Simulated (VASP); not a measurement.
# What goes wrong when YSb is relaxed with a bad input, part 2 of 2

Aim: see how common mistakes in a VASP relaxation show up, on YSb. The starting structure is a measured crystal structure from the Crystallography Open Database.

VASP 6.6.1.

Results so far: reference 28.66 Å³ an atom.

## 5. Relaxation with a cutoff far too low

Level of this step: PBEsol; plane waves and PAW (Sb, Y_sv) (VASP).

A slip made on purpose: a cutoff far too low. Against step 2 the input has PREC = Normal and ENCUT = 110 (also changed: NELM).

File INCAR:

```
SYSTEM = YSb
PREC = Normal
ENCUT = 110
EDIFF = 1E-06
NELM = 60
ISMEAR = 1
SIGMA = 0.1
LREAL = .FALSE.
ALGO = Normal
GGA = PS
NBANDS = 14
LORBIT = 11
LWAVE = .FALSE.
LCHARG = .FALSE.
KPAR = 2
IBRION = 2
NSW = 50
ISIF = 3
EDIFFG = -0.01
```

File POSCAR:

```
YSb
1.0
    0.0000000000      3.0822500000      3.0822500000
    3.0822500000      0.0000000000      3.0822500000
    3.0822500000      3.0822500000      0.0000000000
Sb Y
1 1
Direct
    0.0000000000      0.0000000000      0.0000000000
    0.5000000000      0.5000000000      0.5000000000
```

File KPOINTS:

```
Automatic mesh
0
Gamma
8 8 8
0 0 0
```

The projector-augmented-wave data sets are Sb and Y_sv (PBE family, release 64).

Run with:

```console
$ mpirun -np 2 vasp_std
```

Log:

```text
[... set-up lines as in an earlier step ...]
 entering main loop
       N       E                     dE             d eps       ncg     rms          rms(c)
DAV:   1     0.125650530456E+02    0.12565E+02   -0.33374E+03   910   0.352E+02
DAV:   2    -0.149343040122E+02   -0.27499E+02   -0.26800E+02  1222   0.101E+02
DAV:   3    -0.159990929660E+02   -0.10648E+01   -0.10634E+01   978   0.159E+01
DAV:   4    -0.160178434123E+02   -0.18750E-01   -0.18750E-01  1026   0.175E+00
[...]
DAV:  13    -0.143280648000E+02   -0.47698E-05   -0.32810E-07   444   0.268E-03    0.138E-03
DAV:  14    -0.143280637647E+02    0.10353E-05   -0.89403E-08   406   0.128E-03    0.673E-04
DAV:  15    -0.143280638067E+02   -0.41976E-07   -0.38147E-08   406   0.939E-04
   1 F= -.14328064E+02 E0= -.14327986E+02  d E =-.143281E+02
[...]
2 F= 0.13285401E+02 E0= 0.13285594E+02  d E =0.276135E+02
[...]
3 F= -.15706766E+02 E0= -.15706730E+02  d E =-.137870E+01
[...]
4 F= -.15782286E+02 E0= -.15782230E+02  d E =-.145422E+01
[...]
5 F= -.15798898E+02 E0= -.15798836E+02  d E =-.147083E+01
[...]
reached required accuracy - stopping structural energy minimisation
```

Run time: 2.6 s. Hardware: 2 MPI ranks of Intel Xeon 6975P-C (Granite Rapids), shared host; peak memory 0.21 GiB; 4 s of CPU time.

From OUTCAR (step 5):

```text
  Total       -0.0158825     -0.0158825     -0.0158825     -0.0000000     -0.0000000      0.0000000
  in kB       -0.5456572     -0.5456572     -0.5456572     -0.0000000     -0.0000000      0.0000000
  external PRESSURE =      -0.5456572 kB  Pullay stress =       0.0000000 kB

 POSITION                                       TOTAL-FORCE (eV/Angst)
 -----------------------------------------------------------------------------------
      0.00000      0.00000      0.00000        -0.000000      0.000000      0.000000
      2.85689      2.85689      2.85689         0.000000     -0.000000     -0.000000
 -----------------------------------------------------------------------------------
    total drift:                                0.000000      0.000000      0.000000

  FREE ENERGIE OF THE ION-ELECTRON SYSTEM (eV)
  ---------------------------------------------------
  free  energy   TOTEN  =       -15.7988982131 eV

  energy  without entropy=      -15.7987102373  energy(sigma->0) =      -15.79883555

[... 2 parts as in an earlier step ...]

[... 2 further parts left out ...]
[key lines of the parts left out:]
E-fermi :   7.1320
```

With a cutoff far too low the cell ends at 23.317 Å³ an atom, -18.65 % from the reference.

## 6. Relaxation with too few ionic steps

A slip made on purpose: too few ionic steps. Against step 2 the input has NSW = 2 (also changed: NELM).

INCAR: that of step 5 with these lines changed.

```diff
@@ -1,4 +1,4 @@
 SYSTEM = YSb
-PREC = Normal
-ENCUT = 110
+PREC = Accurate
+ENCUT = 450
 EDIFF = 1E-06
@@ -16,3 +16,3 @@
 IBRION = 2
-NSW = 50
+NSW = 2
 ISIF = 3
```

POSCAR is that of step 5.

KPOINTS is that of step 5.

Run with:

```console
$ mpirun -np 2 vasp_std
```

Log:

```text
[... set-up lines as in an earlier step ...]
 entering main loop
       N       E                     dE             d eps       ncg     rms          rms(c)
[... 13 cycles as in an earlier step ...]
   1 F= -.13771789E+02 E0= -.13771734E+02  d E =-.137718E+02
[...]
N       E                     dE             d eps       ncg     rms          rms(c)
[... 9 cycles as in an earlier step ...]
   2 F= -.13774624E+02 E0= -.13774583E+02  d E =-.283468E-02
 trial-energy change:   -0.002835  1 .order   -0.002686   -0.017696    0.012324
 step:   0.5966(harm=  0.5895)  dis= 0.00000  next Energy=   -13.777100 (dE=-0.531E-02)
```

Run time: 10 s. Hardware: 2 MPI ranks; peak memory 0.36 GiB.

Parts of OUTCAR (step 6):

```text
  Total        0.3443990      0.3443990      0.3443990      0.0000000      0.0000000     -0.0000000
  in kB        9.7672725      9.7672725      9.7672725      0.0000000      0.0000000     -0.0000000
  external PRESSURE =       9.7672725 kB  Pullay stress =       0.0000000 kB

 POSITION                                       TOTAL-FORCE (eV/Angst)
 -----------------------------------------------------------------------------------
      0.00000      0.00000      0.00000        -0.000000      0.000000     -0.000000
      3.04548      3.04548      3.04548         0.000000     -0.000000      0.000000
 -----------------------------------------------------------------------------------
    total drift:                                0.000000     -0.000000      0.000000

  FREE ENERGIE OF THE ION-ELECTRON SYSTEM (eV)
  ---------------------------------------------------
  free  energy   TOTEN  =       -13.7746238829 eV

  energy  without entropy=      -13.7744997744  energy(sigma->0) =      -13.77458251

[... 1 part as in an earlier step ...]

[... 2 further parts left out ...]
[key lines of the parts left out:]
E-fermi :   5.3654
```

The relaxation used up its 2 ionic steps (NSW) before forces and stress met EDIFFG.

## 7. All runs side by side

| run | ended | volume (Å³/atom) | change (%) | pressure left (GPa) | core minutes |
| --- | --- | --- | --- | --- | --- |
| reference | converged | 28.661 | - | -0.01 | 0.48 |
| too few electronic steps | not converged | - | - | - | 2.0 |
| a functional's name that the tag doesn't take | stopped by VASP | - | - | - | 0.0867 |
| a cutoff far too low | converged | 23.317 | -18.65 | -0.05 | 0.0867 |
| too few ionic steps | not converged | - | - | - | 0.347 |

Core minutes are wall time times ranks, summed over the relaxations behind a row (those for a bulk modulus apart), on shared hosts.

## 8. Summary of results

| Item | Value |
| --- | --- |
| volume of the reference | 28.66 Å³/atom |
| volume against the reference, a cutoff far too low | -18.65 % |
| run with too few electronic steps | not converged |
| run with a functional's name that the tag doesn't take | stopped by VASP |
| run with too few ionic steps | not converged |

**Reading.** VASP stopped by itself in the run with a functional's name that the tag doesn't take. The runs with too few electronic steps and too few ionic steps didn't converge. Finished, but with signs in the output that stand out against the reference: a cutoff far too low, with the volume changed by -18.6 % (signs: -35.8 GPa at the first ionic step (reference: -1.4 GPa) and an energy that rises by up to 13.8 eV an atom on the way). Further runs on this material are not shown.

[Lines on the potential files, build, host, timing and source positions are cut from VASP's logs without a mark.]

[Logs are printed without paths, hosts, clocks, repeated set-up lines and the standing remarks that a program may print on its own settings, such as how far it seeks lower states.]

[Hosts, paths, dates, database ids (printed as entryN), source tags and the programs' standing remarks are cut or masked in the printed files.]
